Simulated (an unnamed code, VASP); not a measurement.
# Sc: VASP beside the unnamed code

Wanted: the spread between two codes on one cell, functional and k mesh. The cell is taken from a series of runs on this material, whose earlier steps may have relaxed, scaled, displaced or heated it; both programs get it as it stands.

Method: plane waves, with VASP 6.6.1 beside it; BLYP with D3(BJ), in the unnamed code.

**1. The starting structure**

The structure is hexagonal, space group P6_3/mmc (No. 194). Conventional cell: a = 3.309 Å, b = 3.309 Å, c = 5.273 Å, α = 90.00°, β = 90.00°, γ = 120.00°. Nearest to Sc lie 12 Sc at 3.26 to 3.31 Å.

**2. The unnamed code: relaxation of cell and atoms, BLYP with D3(BJ)**

The unnamed code runs on its default PAW (the set named soft_2) files.

The relaxed volume is the usual yardstick between codes: in a stiff, nearly cubic crystal its relative difference is about their pressure difference at one cell divided by the bulk modulus.

Input file input.yaml:

```yaml
crystal:
  lattice:
    - [3.309, 0.0, 0.0]
    - [-1.6545, 2.8656780611, 0.0]
    - [0.0, 0.0, 5.2733]
  atoms:
    - { symbol: Sc, position: [0.3333333333, 0.6666666667, 0.25] }
    - { symbol: Sc, position: [0.6666666667, 0.3333333333, 0.75] }
kpoints:
  mp_grid: { grid: [12, 12, 8] }
hamiltonian:
  xc: blyp
  dispersion: d3bj
scf:
  occupations: { method: gaussian, width: 0.1 }
output:
  forces: true
  stress: true
  eigenvalues: true
relax:
  adjacent_minimum: "off"
  f_tol: 0.005
  max_steps: 60
  cell: { stress_tol: 0.03 }
```

On the command line:

```console
$ dft run input.yaml --threads 4 --pin off --max-ram 8192MiB --backend cpu --events-out ev --progress --plain --runs-dir out
```

Numbers of over 12 decimals in the logs are rounded to 6 here.

Log:

```text
Engine: dft, x86_64-unknown-linux-gnu
Pseudopotentials: kind: paw
Pseudopotential: Sc, paw, valence charge 11, recommended cutoff 420 eV (normal), Sc.paw
Functional definition: BLYP
  parameter beta = 0.0042
  parameter a = 0.04918
  parameter b = 0.132
  parameter c = 0.2533
  parameter d = 0.349
  exchange = b88_x(beta = beta)
  correlation = lyp_c(a = a, b = b, c = c, d = d)
Crystal: 2 atoms, lattice volume = 50.004 Å³
Basis set: ecut = 420 eV, 989 PW (Γ), exchange–correlation on 48×48×72 points (8 copies of the dense FFT grid, shifted against one another)
Bands: 15, of which v1, the nominal top of the filled ones, is band 11 counted from 1 (10 counted from 0)
Symmetry: 24 space group operations
Space group: P63/mmc (ITA 194), of the structure as read, at distance tolerance 3.7e-5 Å
k-points: 95 of 1152
Non-local potential: Sc, projectors of the file, l = 0: 3, l = 1: 2, l = 2: 3, l = 3: 1
PAW form: soft (Blöchl's): semilocal exchange-correlation on the pseudo side does not see the compensation charge
PAW frozen core: Sc, regenerated for the run's functional, and the local potential with it (the file was generated under x = pbe(κ = 0.804, μ = 0.219515), c = pbe(β = 0.066725))
PAW one-centre angular grid: Sc, 590 points (default); XC on 64 Gauss nodes
Initial density: superposition of atomic densities (neutral atoms: chi_scale 0, normalization atom), corrected by the library's trained network
Initial wavefunctions: pseudopotential atomic-orbital guess
Functional: x = b88, c = lyp
SCF iter   1: F=—  HF=-4285.406380 eV  |F-HF|=—  |Δ(HF+E_count)|=         —  Δρ=7.18e-3  dr2=3.12e-2  ethr=1.77e-3  ⟨swp⟩=3.1  Hψ=5895  notcnv=0
preconditioner: auto → none  [metal: Δε(μ)=0.020 eV  Ē_g=2.324 eV  σ=0.100 eV  W_gap=0.11  n_scr=8 (ndim 8)  ℏωp=12.9 eV  f_vac=0.000  D(μ)=4.29/eV (n_scr^D=42)  sad-step TF]
SCF iter   2: F=—  HF=-4285.400409 eV  |F-HF|=—  |Δ(HF+E_count)|=   5.97e-3  Δρ=3.92e-3  dr2=1.00e-2  ethr=1.42e-4  ⟨swp⟩=2.0  Hψ=2497  notcnv=0  defer=7
SCF iter   3: F=—  HF=-4285.398847 eV  |F-HF|=—  |Δ(HF+E_count)|=   1.56e-3  Δρ=3.85e-4  dr2=8.17e-5  ethr=4.54e-5  ⟨swp⟩=3.0  Hψ=2691  notcnv=0  defer=7
SCF iter   4: F=—  HF=-4285.398930 eV  |F-HF|=—  |Δ(HF+E_count)|=   8.28e-5  Δρ=5.53e-5  dr2=1.20e-6  ethr=3.72e-7  ⟨swp⟩=3.0  Hψ=2377  notcnv=0  defer=7
iter 5 did not close the SCF: its close was put off for the readings that it lacked (scf_convergence_deferred on its scf_iter line)
SCF iter   5: F=-4285.398932 eV  HF=-4285.398932 eV  |F-HF|=8.65e-9  |Δ(HF+E_count)|=   2.01e-6  Δρ=8.76e-6  dr2=3.39e-8  ethr=5.45e-9  ⟨swp⟩=3.0  Hψ=2507  notcnv=0  defer=7
SCF iter   6: F=-4285.398932 eV  HF=-4285.398932 eV  |F-HF|=2.32e-10  |Δ(HF+E_count)|=   2.66e-8  Δρ=1.68e-6  dr2=1.00e-9  ethr=1.54e-10  ⟨swp⟩=2.2  Hψ=4871  notcnv=0
SCF 1 converged in 6 iterations: F = -4285.398932 eV  dr2 = 1.00e-9
  greatest PAW one-centre occupation: 0.998 electrons in one spin orbital (limit 2), on the Sc atom at site 1 (counted from 0), in its partial waves of l = 0
relax step   1: F+E_penalty+E_count = -4285.39893225 eV  Δ(F+E_penalty+E_count) = +0.000e0 eV  max|allowed force component| = 1.018e-16 eV/Å  Δτ_max = 0.0000 Å  P = -5.945 GPa  Ω = 50.004 Å³  (6 SCF iters, dr2 threshold 1.00e-7 eV, accepted)
[...]
relax step   2: F+E_penalty+E_count = -4285.52130718 eV  Δ(F+E_penalty+E_count) = -1.224e-1 eV  max|allowed force component| = 7.401e-17 eV/Å  Δτ_max = 0.0000 Å  P = -0.373 GPa  Ω = 44.546 Å³  energy of the carried Pulay correction = +7.724e-4 eV  (6 SCF iters, dr2 threshold 2.00e-7 eV, accepted)
[...]
relax step   3: F+E_penalty+E_count = -4285.52367975 eV  Δ(F+E_penalty+E_count) = -2.373e-3 eV  max|allowed force component| = 2.174e-16 eV/Å  Δτ_max = 0.0000 Å  P = +0.121 GPa  Ω = 44.158 Å³  energy of the carried Pulay correction = +8.302e-4 eV  (6 SCF iters, dr2 threshold 2.00e-7 eV, accepted)
[...]
relax step   4: F+E_penalty+E_count = -4285.52376890 eV  Δ(F+E_penalty+E_count) = -8.915e-5 eV  max|allowed force component| = 7.864e-17 eV/Å  Δτ_max = 0.0000 Å  P = -0.003 GPa  Ω = 44.243 Å³  energy of the carried Pulay correction = +8.173e-4 eV  (6 SCF iters, dr2 threshold 1.04e-7 eV, accepted)
[...]
relax step   5: F+E_penalty+E_count = -4285.52295535 eV  Δ(F+E_penalty+E_count) = +8.136e-4 eV  max|allowed force component| = 8.789e-17 eV/Å  Δτ_max = 0.0000 Å  P = -0.005 GPa  Ω = 44.243 Å³  stress off target by 6.88e-3 GPa  SCF on the basis re-selected at this cell (its energy is not comparable with the rows above)  (6 SCF iters)
basis re-selected at this cell: Δ(F+E_penalty+E_count) = +8.136e-4 eV, ΔP = -0.002 GPa vs the last step (what re-selecting the basis moved, of the pressure what is left beyond the Pulay correction that the steps carried, after the strain that the cell walked since its last selection, with what the two solves' SCF thresholds leave and, on support functions, any second-order correction that the steps lacked; it is no m [...]
SCF converged after 6 iterations
Free energy (F): -4285.522955 eV
Harris-Foulkes:  -4285.522955 eV  (|F-HF|=0.00e0)
Internal energy: -4285.506766 eV  (E = F + TS)
E sigma→0 (E₀):  -4285.514861 eV
Entropy (-TS):   -0.016189 eV (-8.095 meV/atom)
Fermi energy:    10.979823 eV
--- Per-component energies (eV) ---
  E_band       = -295.495819
  E_kinetic    = 525.276758
  E_local      = -1602.853089  (includes V_loc(G=0)·N_el)
  E_nonlocal   = 169.341290
  E_hartree    = 550.154324
  E_xc         = -205.805857
  E_vxc        = -254.689175  (∫ρ·V_xc dr)
  E_paw        = -1927.827586  (= ΣΔE_a)
  E_vpaw       = -232.880267  (= ΣTr[D̂ρ^β])
  E_aug_tail   = 0.000019  (compensation charges beyond the density's cutoff)
  E_ewald      = -1791.753406
  E_disp       = -2.074291  (pairwise vdW)
  E_core_change = 0.035072  (= ΣΔE_core)
  E_smearing   = -0.016189  (= −TS)
  E_closure    = -0.000000  (closes the sum)
  Σ components = -4285.522955   (vs F -4285.522955, Δ=0.00e0)
--- Forces (eV/Å), atoms counted from 1 ---
  atom   1  Sc     0.00000000    -0.00000000     0.00000000
  atom   2  Sc     0.00000000     0.00000000     0.00000000
  max |Σ_I F_I| component: 5.55e-17 eV/Å
--- Stress (GPa, compression-positive) ---
       -0.006883       0.000000       0.000000
       -0.000000      -0.006883       0.000000
        0.000000       0.000000      -0.000560
  P = ⅓ Tr σ = -0.0048 GPa (-0.048 kbar)
--- Band table (eV; the first three rows and the last of 95) ---
  k-point 0: bands = [... 7 lower, -16.5120, 5.8070, 9.2294, 12.1304, 12.5986, 12.5986, 12.9769, 13.1300]
  k-point 1: bands = [... 7 lower, -16.5374, 5.9260, 9.1359, 11.9953, 12.5287, 12.5287, 12.8960, 13.0493]
  k-point 2: bands = [... 7 lower, -16.5733, 6.2730, 8.8037, 11.7975, 12.4335, 12.4335, 12.6707, 12.8584]
  k-point 94: bands = [... 7 lower, -16.6141, 10.5494, 10.5494, 10.8035, 10.8035, 11.3722, 11.3722, 13.5412]
--- Relaxed structure (4 steps of the walk, 4 accepted, 1 SCFs on fresh bases) ---
  F+E_penalty+E_count = -4285.52295535 eV   max|allowed force component| = 8.789e-17 eV/Å   (the final SCF, on the basis selected at the relaxed cell)
  cell:  # Å, volume = 44.2435 Å³
    - [3.213417, 0.0, 0.0]
    - [-1.606709, 2.782901, 0.0]
    - [0.0, 0.0, 4.947484]
  atoms:
    - { symbol: Sc, position: [0.333333, 0.666667, 0.25] }
    - { symbol: Sc, position: [0.666667, 0.333333, 0.750000] }
```

It took 4.3 s on 4 threads of AMD EPYC 9R45 (Zen 5), shared host; peak memory 0.46 GiB.

**3. VASP: relaxation of cell and atoms, BLYP with D3(BJ)**

The same cell, functional (in two slightly different forms), mesh and smearing now go to VASP, with its own data sets.

Lines of VASP's logs that name or quote its potential files are left out.

Input file INCAR:

```
AGGAC = 1.0 ; AGGAX = 1.0
ALDAC = 0.0 ; ALDAX = 1.0
ALGO = Normal ; EDIFF = 1E-7
EDIFFG = -0.005 ; ENCUT = 600
GGA = B5 ; IBRION = 2
ISIF = 3 ; ISMEAR = 0
IVDW = 12 ; LASPH = True
LCHARG = False ; LREAL = False
LWAVE = False ; NELM = 60
NSW = 80 ; PREC = Accurate
SIGMA = 0.1 ; VDW_A1 = 0.4298
VDW_A2 = 4.2359 ; VDW_S6 = 1.0
VDW_S8 = 2.6996
```

Input file POSCAR:

```
Sc
1.0
    3.3090000000      0.0000000000      0.0000000000
   -1.6545000000      2.8656780611      0.0000000000
    0.0000000000      0.0000000000      5.2733000000
Sc
2
Direct
    0.3333333333      0.6666666667      0.2500000000
    0.6666666667      0.3333333333      0.7500000000
```

Input file KPOINTS:

```
k-points
0
Gamma
  12 12 8
```

The projector-augmented-wave data sets are Sc_sv (PBE family, release 64).

On the command line:

```console
$ mpirun -np 1 vasp_std > vasp.out
```

Log:

```text
[banner, memory and clock lines left out]
POSCAR found type information on POSCAR Sc
 POSCAR found :  1 types and       2 ions
|                                                                             |
|                                                                             |
|     You enforced a specific xc type in the INCAR file but a different       |
|     [... a line on the potential file left out ...]
|     I HOPE YOU KNOW WHAT YOU ARE DOING!                                     |
|                                                                             |

 LDA part: xc-table for (Slater(with rela. corr.)+VWN5), standard interpolation
 POSCAR, INCAR and KPOINTS ok, starting setup
 FFT: planning ... GRIDC
 FFT: planning ... GRID_SOFT
 FFT: planning ... GRID
 WAVECAR not read
 entering main loop
N       E                     dE             d eps       ncg     rms          rms(c)
DAV:   1     0.411107397269E+03    0.41111E+03   -0.11902E+04  2850   0.173E+03
DAV:   2     0.145985575175E+02   -0.39651E+03   -0.39093E+03  3927   0.666E+02
DAV:   3    -0.112337923710E+02   -0.25832E+02   -0.25401E+02  4764   0.201E+02
DAV:   4    -0.118409768885E+02   -0.60718E+00   -0.57017E+00  4431   0.260E+01
DAV:   5    -0.118521159183E+02   -0.11139E-01   -0.10735E-01  4652   0.357E+00    0.723E+00
DAV:   6    -0.107966200863E+02    0.10555E+01   -0.26321E+00  3585   0.210E+01    0.207E+00
DAV:   7    -0.106783984530E+02    0.11822E+00   -0.53183E-01  3781   0.857E+00    0.770E-01
DAV:   8    -0.106714004989E+02    0.69980E-02   -0.27552E-02  3858   0.253E+00    0.216E-01
DAV:   9    -0.106706196461E+02    0.78085E-03   -0.66223E-03  3802   0.102E+00    0.329E-02
DAV:  10    -0.106707253970E+02   -0.10575E-03   -0.27840E-04  4116   0.215E-01    0.808E-03
DAV:  11    -0.106707246466E+02    0.75033E-06   -0.78725E-06  4104   0.363E-02    0.260E-03
DAV:  12    -0.106707270878E+02   -0.24412E-05   -0.70732E-07  3064   0.111E-02    0.128E-03
DAV:  13    -0.106707265424E+02    0.54546E-06   -0.11790E-07  2286   0.766E-03    0.167E-04
DAV:  14    -0.106707264970E+02    0.45352E-07   -0.44173E-08  1985   0.527E-03
   1 F= -.12500117E+02 E0= -.12489486E+02  d E =-.125001E+02
[...]
2 F= -.12616339E+02 E0= -.12607953E+02  d E =-.116222E+00
[...]
3 F= -.12617968E+02 E0= -.12609380E+02  d E =-.117851E+00
[...]
4 F= -.12620173E+02 E0= -.12611837E+02  d E =-.220507E-02
       N       E                     dE             d eps       ncg     rms          rms(c)
DAV:   1    -0.105523545120E+02   -0.45652E-02   -0.56881E-01  3032   0.163E+01    0.491E-01
DAV:   2    -0.105517608883E+02    0.59362E-03   -0.40836E-02  4443   0.340E+00    0.317E-01
DAV:   3    -0.105495231516E+02    0.22377E-02   -0.70948E-03  5351   0.121E+00    0.462E-02
DAV:   4    -0.105494881051E+02    0.35046E-04   -0.34743E-04  4319   0.317E-01    0.221E-02
DAV:   5    -0.105494866089E+02    0.14962E-05   -0.15763E-05  4271   0.682E-02    0.859E-03
DAV:   6    -0.105494874467E+02   -0.83772E-06   -0.34657E-06  3974   0.216E-02    0.180E-03
DAV:   7    -0.105494873511E+02    0.95541E-07   -0.10516E-07  1838   0.598E-03
   5 F= -.12620888E+02 E0= -.12612773E+02  d E =-.291935E-02
[... lines that VASP prints between these steps are left out, but for these:]
 reached required accuracy - stopping structural energy minimisation
```

Parts of OUTCAR (step 3):

```text
 ion  position               nearest neighbor table
   1  0.333  0.667  0.250-   2 3.26   2 3.26   2 3.26   2 3.26   2 3.26   2 3.26
   2  0.667  0.333  0.750-   1 3.26   1 3.26   1 3.26   1 3.26   1 3.26   1 3.26

----------------------------------------------------------------------------------------

  volume of cell :      50.0042

  direct lattice vectors                    reciprocal lattice vectors
     3.309000000  0.000000000  0.000000000     0.302206105  0.174478776  0.000000000
    -1.654500000  2.865678061  0.000000000     0.000000000  0.348957552  0.000000000
     0.000000000  0.000000000  5.273300000     0.000000000  0.000000000  0.189634574

 Following reciprocal coordinates:
            Coordinates               Weight
  0.000000  0.000000  0.000000      1.000000
  0.083333  0.000000  0.000000      6.000000
  0.166667  0.000000  0.000000      6.000000
  0.250000  0.000000  0.000000      6.000000
  0.333333  0.000000  0.000000      6.000000
  0.416667  0.000000  0.000000      6.000000
  0.500000  0.000000  0.000000      3.000000
  0.083333  0.083333  0.000000      6.000000
  0.166667  0.083333  0.000000     12.000000
  0.250000  0.083333  0.000000     12.000000
  0.333333  0.083333  0.000000     12.000000
  0.416667  0.083333  0.000000     12.000000
[...]
15       6.5956      0.00000

 k-point    12 :       0.4167    0.0833    0.0000
  band No.  band energies     occupation
      1     -44.1713      2.00000
      2     -44.1328      2.00000
      3     -23.2082      2.00000
      4     -23.0959      2.00000
      5     -23.0788      2.00000
      6     -22.9797      2.00000
      7     -22.8737      2.00000
      8     -22.8209      2.00000
      9       3.0950      2.00000
     10       3.7351      2.00000
     11       3.9914      2.00000
     12       4.5293      1.99896
     13       6.0210      0.00000
     14       6.2305      0.00000
     15       6.8221      0.00000

 k-point    13 :       0.1667    0.1667    0.0000
  band No.  band energies     occupation
      1     -44.2100      2.00000
      2     -44.1317      2.00000
      3     -23.2050      2.00000
      4     -23.0369      2.00000
      5     -23.0278      2.00000
      6     -22.9002      2.00000
      7     -22.8121      2.00000
      8     -22.7851      2.00000
      9       1.3860      2.00000
     10       4.1027      2.00000
     11       4.5472      1.99752
     12       4.8607      0.15930
     13       6.1593      0.00000
     14       6.3510      0.00000
     15       6.7009      0.00000

 k-point    14 :       0.2500    0.1667    0.0000
  band No.  band energies     occupation
      1     -44.1894      2.00000
      2     -44.1306      2.00000
      3     -23.1417      2.00000
      4     -23.1145      2.00000
      5     -23.0676      2.00000
      6     -22.9458      2.00000
      7     -22.8401      2.00000
      8     -22.8267      2.00000
      9       2.2296      2.00000
     10       4.2217      2.00000
     11       4.2646      2.00000
     12       4.5637      1.99478
     13       5.9570      0.00000
     14       6.4768      0.00000
     15       6.4866      0.00000

 [... further k-points ...]

------------------------ aborting loop because EDIFF is reached ----------------------------------------

 Edisp (eV)   -2.07140

 E8    (eV) :    -1.5971

  FORCE on cell =-STRESS in cart. coord.  units (eV):
  Direction    XX          YY          ZZ          XY          YZ          ZX
  --------------------------------------------------------------------------------------
  augment    57.70400    57.70400    57.65986    -0.00000     0.00000     0.00000
  -------------------------------------------------------------------------------------
  Total       0.00919     0.00919    -0.00875     0.00000     0.00000     0.00000
  in kB       0.33251     0.33251    -0.31653     0.00000     0.00000     0.00000
  external pressure =        0.12 kB  Pullay stress =        0.00 kB

 VOLUME and BASIS-vectors are now :
 -----------------------------------------------------------------------------
  energy-cutoff  :      600.00
  volume of cell :       44.30
      direct lattice vectors                 reciprocal lattice vectors
     3.213560600  0.000000000  0.000000000     0.311181311  0.179660614 -0.000000000
    -1.606780300  2.783025116 -0.000000000     0.000000000  0.359321227 -0.000000000
     0.000000000  0.000000000  4.953054219    -0.000000000  0.000000000  0.201895630

 POSITION                                       TOTAL-FORCE (eV/Angst)
 -----------------------------------------------------------------------------------
     -0.00000      1.85535      1.23826        -0.000000      0.000000      0.000000
      1.60678      0.92768      3.71479         0.000000     -0.000000     -0.000000
 -----------------------------------------------------------------------------------
    total drift:                               -0.000000      0.000000     -0.000000

  FREE ENERGIE OF THE ION-ELECTRON SYSTEM (eV)
  ---------------------------------------------------
  free  energy   TOTEN  =       -12.6208876388 eV

  energy  without entropy=      -12.6046588140  energy(sigma->0) =      -12.61277323

 reached required accuracy - stopping structural energy minimisation

[... 10 further parts left out ...]
```

**4. Differences**

Known differences besides the potentials themselves: the cutoff is 420 eV in the unnamed code and 600 eV in VASP; the unnamed code makes its cores anew for this functional, VASP keeps those of its PBE data sets; VASP's log shows a relativistic correction to its local exchange, the unnamed code's none; the unnamed code adds a Pulay correction to the stress that steers its cell, VASP none. Total energies have different zeros and are not compared.

The two programs side by side:

```csv
quantity,unnamed code,VASP,difference
volume (Å³),44.24,44.30,-0.12 %
"edge a after relaxation, in the typed setting (Å)",3.213,3.214,-0.01 %
"edge c after relaxation, in the typed setting (Å)",4.947,4.953,-0.11 %
```

**5. What came out**

```json
{"difference in volume (relaxation of cell and atoms, BLYP with D3(BJ))": "-0.12 %"}
```

In words: The difference in volume is -0.12 % (relaxation of cell and atoms, BLYP with D3(BJ)), within the 1.2 % picked in this series as the mark of a large difference, as far as the stopping tolerances let one tell. Such differences can come from data sets, numerical settings and the points named under the comparisons, not from the functional's error against experiment.

[Lines on the potential files, build, host, timing and source positions are cut from VASP's logs without a mark.]

[Logs are printed without paths, hosts, clocks, repeated set-up lines and the standing remarks that a program may print on its own settings, such as how far it seeks lower states.]

[Hosts, paths, dates, database ids (printed as entryN), source tags and the programs' standing remarks are cut or masked in the printed files.]

[VASP runs that did not converge can be left out without a line of their own.]
